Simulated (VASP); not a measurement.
# HfW2 (C2/m) in VASP: single point with PBEsol

Aim: the single point of HfW2 with PBEsol.

Everything below comes from runs of VASP 6.6.1. Logs are shortened: lines on timing, memory, paths and dates and some standing lists are left out, and cuts for length are marked.

### 1 The cell of the first run

The typed cell holds 6 atoms: a = 5.334 Å, b = 5.334 Å, c = 5.173 Å, α = 60.93°, β = 60.93°, γ = 60.61°.

### 2 Single point, PBEsol (uniaxial strain along c: -3.0 %, then relaxed in part)

Contents of INCAR:

```
PREC     = Accurate       # precision mode
ENCUT    = 520            # plane-wave cutoff, eV
EDIFF    = 1E-7           # SCF threshold, eV
ISMEAR   = 0              # smearing method
SIGMA    = 0.1            # smearing width, eV
LREAL    = F              # projectors in reciprocal space
LASPH    = T              # aspherical terms in the spheres
NELM     = 60             # most SCF steps
ALGO     = Fast           # electronic algorithm
ISIF     = 2              # what is computed and relaxed
LWAVE    = F              # write WAVECAR
LCHARG   = F              # write CHGCAR
GGA      = PS             # functional
NBANDS   = 47             # bands
```

Contents of KPOINTS:

```
regular mesh
0
Gamma
  8 8 8
```

Contents of POSCAR:

```
HfW2
1.0
   -0.0726865784      3.7340819889      3.8085397506
    3.7340819889     -0.0726865784      3.8085397506
    3.6577216356      3.6577216356      0.0035370340
Hf W
2 4
Direct
    0.4997313720      0.4997313720      0.5002727588
    0.7502686280      0.7502686280      0.7497272412
    0.1250000000      0.1250000000      0.1250000000
    0.6250000000      0.1250000000      0.1250000000
    0.1250000000      0.1250000000      0.6250000000
    0.1250000000      0.6250000000      0.1250000000
```

Potentials or basis: VASP PAW PBE potentials, release 64 (Hf_pv, W_sv).

The run is started by

```sh
$ cat potpaw_PBE.64/Hf_pv/POTCAR potpaw_PBE.64/W_sv/POTCAR > POTCAR
$ mpirun -np 1 vasp_std > vasp.out
```

OUTCAR:

```text
PREC = Accurate
   ENCUT = 520
   EDIFF = 1E-7
   ISMEAR = 0
   LREAL = F
   LASPH = T
   NELM = 60
   ISIF = 2
   GGA = PS

 ion  position               nearest neighbor table
   1  0.500  0.500  0.500-   4 3.07   6 3.07   4 3.07   6 3.07   3 3.13   5 3.13   3 3.13   3 3.13
                             5 3.14   5 3.14   4 3.16   6 3.16   2 3.21   2 3.22   2 3.29   2 3.29
   2  0.750  0.750  0.750-   4 3.07   6 3.07   4 3.07   6 3.07   3 3.13   5 3.13   3 3.13   3 3.13
                             5 3.14   5 3.14   4 3.16   6 3.16   1 3.21   1 3.22   1 3.29   1 3.29
   3  0.125  0.125  0.125-   5 2.59   5 2.59   6 2.67   4 2.67   6 2.67   4 2.67   1 3.13   2 3.13
                             1 3.13   2 3.13   1 3.13   2 3.13
   4  0.625  0.125  0.125-   5 2.66   5 2.66   3 2.67   3 2.67   6 2.69   6 2.69   1 3.07   2 3.07
                             2 3.07   1 3.07   2 3.16   1 3.16
   5  0.125  0.125  0.625-   3 2.59   3 2.59   4 2.66   6 2.66   6 2.66   4 2.66   1 3.13   2 3.13
                             1 3.14   2 3.14   1 3.14   2 3.14
   6  0.125  0.625  0.125-   5 2.66   5 2.66   3 2.67   3 2.67   4 2.69   4 2.69   1 3.07   2 3.07
                             2 3.07   1 3.07   1 3.16   2 3.16

  LATTYP: Found a base centered monoclinic cell.
 ALAT       =     9.1987126398
 B/A-ratio  =     0.5852540402
 C/A-ratio  =     0.5623396399
 COS(beta)  =    -0.5612088889

  Lattice vectors:

 A1 = (  -3.7304082140,   0.0763603533,   3.8050027166)
 A2 = (   0.0763603533,  -3.7304082140,   3.8050027166)
 A3 = (   3.6577216356,   3.6577216356,   0.0035370340)

Analysis of symmetry for initial positions (statically):
=====================================================================
 Subroutine PRICEL returns:
 Original cell was already a primitive cell.

 Routine SETGRP: Setting up the symmetry group for a
 base centered monoclinic supercell.

 Subroutine GETGRP returns: Found  4 space group operations
 (whereof  2 operations were pure point group operations)
 out of a pool of  4 trial point group operations.

The static configuration has the point symmetry C_1h.
 The point group associated with its full space group is C_2h.

Analysis of symmetry for dynamics (positions and initial velocities):
=====================================================================
 Subroutine PRICEL returns:
 Original cell was already a primitive cell.

 Routine SETGRP: Setting up the symmetry group for a
 base centered monoclinic supercell.

 Subroutine GETGRP returns: Found  4 space group operations
 (whereof  2 operations were pure point group operations)
 out of a pool of  4 trial point group operations.

The dynamic configuration has the point symmetry C_1h.
 The point group associated with its full space group is C_2h.

 Subroutine INISYM returns: Found  4 space group operations
 (whereof  2 operations are pure point group operations),
 and found     1 'primitive' translations

----------------------------------------------------------------------------------------

                                     Primitive cell

  volume of cell :     106.0117

  direct lattice vectors                    reciprocal lattice vectors
    -0.072686578  3.734081989  3.808539751    -0.131408501  0.131281490  0.131344965
     3.734081989 -0.072686578  3.808539751     0.131281490 -0.131408501  0.131344965
     3.657721636  3.657721636  0.003537034     0.136760686  0.136760686 -0.131476886

  length of vectors
     5.334194098  5.334194098  5.172800754     0.227496205  0.227496205  0.233865649

  position of ions in fractional coordinates (direct lattice)
     0.499731372  0.499731372  0.500272759
     0.750268628  0.750268628  0.749727241
     0.125000000  0.125000000  0.125000000
     0.625000000  0.125000000  0.125000000
     0.125000000  0.125000000  0.625000000
     0.125000000  0.625000000  0.125000000

  ion indices of the primitive-cell ions
   primitive index   ion index
                 1           1
                 2           2
                 3           3
                 4           4
                 5           5
                 6           6

----------------------------------------------------------------------------------------

 KPOINTS: regular mesh

Automatic generation of k-mesh.
 Grid dimensions read from file:
 generate k-points for:    8    8    8

 Generating k-lattice:

  Cartesian coordinates                     Fractional coordinates (reciprocal lattice)
    -0.016426063  0.016410186  0.016418121     0.125000000  0.000000000 -0.000000000
     0.016410186 -0.016426063  0.016418121     0.000000000  0.125000000 -0.000000000
     0.017095086  0.017095086 -0.016434611     0.000000000  0.000000000  0.125000000

  Length of vectors
     0.028437026  0.028437026  0.029233206

  Shift w.r.t. Gamma in fractional coordinates (k-lattice)
     0.000000000  0.000000000  0.000000000

 Subroutine IBZKPT returns following result:
 ===========================================

 Found    150 irreducible k-points:

 Following reciprocal coordinates:
            Coordinates               Weight
  0.000000  0.000000  0.000000      1.000000
  0.125000  0.000000 -0.000000      4.000000
  0.250000  0.000000 -0.000000      4.000000
  0.375000  0.000000 -0.000000      4.000000
  0.500000  0.000000 -0.000000      2.000000
  0.125000  0.125000 -0.000000      2.000000
[... 16 lines left out ...]
  0.125000  0.000000  0.125000      4.000000
  0.250000  0.000000  0.125000      4.000000
 [... further k-points ...]
   k-points           NKPTS =    150   k-points in BZ     NKDIM =    150   number of bands    NBANDS=     47
   number of dos      NEDOS =    301   number of ions     NIONS =      6
   total plane-waves  NPLWV =  64000
   dimension x,y,z NGX =    40 NGY =   40 NGZ =   40
   dimension x,y,z NGXF=    80 NGYF=   80 NGZF=   80
   ions per type =               2   4
   NGX,Y,Z   is equivalent  to a cutoff of  12.47, 12.47, 12.86 a.u.
   NGXF,Y,Z  is equivalent  to a cutoff of  24.93, 24.93, 25.71 a.u.
 SYSTEM =  unknown system
   PREC   = accura    normal or accurate (medium, high low for compatibility)
   ISTART =      0    job   : 0-new  1-cont  2-samecut
   ICHARG =      2    charge: 1-file 2-atom 10-const
   ISPIN  =      1    spin polarized calculation?
   LNONCOLLINEAR =      F non collinear calculations
   LSORBIT =      F    spin-orbit coupling
   LASPH  =      T    aspherical Exc in radial PAW
   ENCUT  =  520.0 eV  38.22 Ry    6.18 a.u.   9.92  9.92  9.62*2*pi/ulx,y,z
   NELM   =     60;   NELMIN=  2; NELMDL= -5     # of ELM steps
   EDIFF  = 0.1E-06   stopping-criterion for ELM
   LREAL  =      F    real-space projection
   EDIFFG = 0.1E-05   stopping-criterion for IOM
   NSW    =      0    number of steps for IOM
   IBRION =     -1    ionic relax: 0-MD 1-quasi-New 2-CG
   NFREE  =      0    steps in history (QN), initial steepest desc. (CG)
   ISIF   =      2    stress and relaxation
   ISYM   =      2    0-nonsym 1-usesym 2-fastsym
   POTIM  = 0.5000    time-step for ionic-motion
   TEBEG  =    0.0;   TEEND  =   0.0 temperature during run
   PSTRESS=    0.0 pullay stress
   NELECT =      76.0000    total number of electrons
   NUPDOWN=      -1.0000    fix difference up-down
   EMIN   =  10.00;   EMAX   =-10.00  energy-range for DOS
   EFERMI =   0.00;   METHOD = LEGACY
   ISMEAR =     0;   SIGMA  =   0.10  broadening in eV -4-tet -1-fermi 0-gaus
   EFERMI_NEDOS =   21; number of points for ismear=-14 and -15
   IALGO  =     68    algorithm
   IMIX   =      4    mixing-type and parameters
     AMIX     =   0.40;   BMIX     =  1.00
     AMIX_MAG =   1.60;   BMIX_MAG =  1.00
  volume/ion in A,a.u.               =      17.67       119.23
  Fermi-wavevector in a.u.,A,eV,Ry     =   1.465193  2.768813 29.208853  2.146790
  Thomas-Fermi vector in A             =   2.581079
   LORBIT       =      0    0 simple, 1 ext, 2 COOP (PROOUT), +10 PAW based schemes
   GGA     = PS    functional components
   LHFCALC =     F    Hartree Fock is set to
   AEXX    =    0.0000 exact exchange contribution
   IVDW    =     0    specifies the selected vdW correction
   LEPSILON=     F    determine dielectric tensor
   LRPA    =     F    only Hartree local field effects (RPA)
 non-spin polarized calculation
 RMM-DIIS sequential band-by-band and
 Gauss-broadening in eV      SIGMA  =   0.10
  energy-cutoff  :      520.00
  volume of cell :      106.01
 maximum number of plane-waves:      2890
   NGX = 19   NGY = 19   NGZ = 19

 number of electron      76.0000006 magnetization

 Free energy of the ion-electron system (eV)
  ---------------------------------------------------
  ext. energy  EPLUGINS =         0.00000000
  ---------------------------------------------------
  free energy    TOTEN  =       -77.10669820 eV

  energy without entropy =      -77.09295034  energy(sigma->0) =      -77.09982427

 E-fermi :   8.2182     XC(G=0): -12.8910

 val. band max:        8.2172900620   @ k =   0.5000   0.3750   0.1250
 cond. band min:       8.2203969176   @ k =  -0.2500  -0.3750   0.1250
 fundamental gap:      0.0031068556
 Fermi energy:         8.2181960975

 k-point     1 :       0.0000    0.0000    0.0000
  band No.  band energies     occupation
      1     -65.2374      2.00000
      2     -65.0837      2.00000
      3     -65.0692      2.00000
      4     -65.0278      2.00000
      5     -30.6869      2.00000
      6     -29.9078      2.00000
[... 39 lines left out ...]
     46      11.0824      0.00000
     47      12.3732      0.00000

 k-point     2 :       0.1250    0.0000   -0.0000
  band No.  band energies     occupation
      1     -65.2328      2.00000
      2     -65.0869      2.00000
      3     -65.0707      2.00000
      4     -65.0277      2.00000
      5     -30.6513      2.00000
      6     -29.8941      2.00000
[... 39 lines left out ...]
     46      11.1442      0.00000
     47      12.4111      0.00000

 k-point     3 :       0.2500    0.0000   -0.0000
  band No.  band energies     occupation
      1     -65.2203      2.00000
      2     -65.0977      2.00000
      3     -65.0727      2.00000
      4     -65.0278      2.00000
      5     -30.5614      2.00000
      6     -29.8581      2.00000
[... 1039 lines left out ...]
     46      11.0178      0.00000
     47      12.3276      0.00000

 k-point    24 :       0.2500    0.0000    0.1250
  band No.  band energies     occupation
      1     -65.2206      2.00000
      2     -65.0961      2.00000
      3     -65.0702      2.00000
      4     -65.0316      2.00000
      5     -30.5531      2.00000
      6     -29.8345      2.00000
[... 39 lines left out ...]
     46      11.2277      0.00000
     47      12.1286      0.00000

 [... further k-points ...]

------------------------ aborting loop because EDIFF is reached ----------------------------------------

  FORCE on cell =-STRESS in cart. coord.  units (eV):
  Direction    XX          YY          ZZ          XY          YZ          ZX
  --------------------------------------------------------------------------------------
  -------------------------------------------------------------------------------------
  Total        2.7186424      2.7186424      0.4019107      2.9749753     -0.0675346     -0.0675346
  in kB       41.0874300     41.0874300      6.0741628     44.9614442     -1.0206648     -1.0206652
  external PRESSURE =      29.4163409 kB  Pullay stress =       0.0000000 kB

 VOLUME and BASIS-vectors are now :
 -----------------------------------------------------------------------------
  energy-cutoff  :      520.00
  volume of cell :      106.01
      direct lattice vectors                 reciprocal lattice vectors
    -0.072686578  3.734081989  3.808539751    -0.131408501  0.131281490  0.131344965
     3.734081989 -0.072686578  3.808539751     0.131281490 -0.131408501  0.131344965
     3.657721636  3.657721636  0.003537034     0.136760686  0.136760686 -0.131476886

 POSITION                                       TOTAL-FORCE (eV/Angst)
 -----------------------------------------------------------------------------------
      3.65957      3.65957      3.80826         0.000018      0.000018     -0.001156
      5.48932      5.48932      5.71751        -0.000018     -0.000018      0.001156
      0.91489      0.91489      0.95258         0.000000     -0.000000     -0.000000
      0.87855      2.78193      2.85685         0.000000      0.000000     -0.000000
      2.74375      2.74375      0.95435        -0.000000     -0.000000     -0.000000
      2.78193      0.87855      2.85685        -0.000000      0.000000     -0.000000
 -----------------------------------------------------------------------------------
    total drift:                               -0.000000     -0.000000      0.000000

  FREE ENERGIE OF THE ION-ELECTRON SYSTEM (eV)
  ---------------------------------------------------
  free  energy   TOTEN  =       -77.1066982024 eV

  energy  without entropy=      -77.0929503387  energy(sigma->0) =      -77.09982427
```

Wall time 7.8 min (1 thread of Intel Xeon 6975P-C (Granite Rapids), shared host); peak memory 0.66 GiB.

Results:

```yaml
Free_energy: -77.1067 eV
Pressure: 2.9 GPa
Band_gap_on_the_k_mesh: zero (bands 38 and 39 overlap by 1.68 eV)
```

Stress tensor (GPa, compression positive):
```
 4.11  4.50 -0.10
 4.50  4.11 -0.10
-0.10 -0.10  0.61
```

Caveat: the cell differs from its parent crystal (uniaxial strain along c: -3.0 %, then relaxed in part); the PAW data sets were made with another functional, which shifts forces and pressure a little; spin-orbit coupling is left out, which moves the levels of the heavy elements.
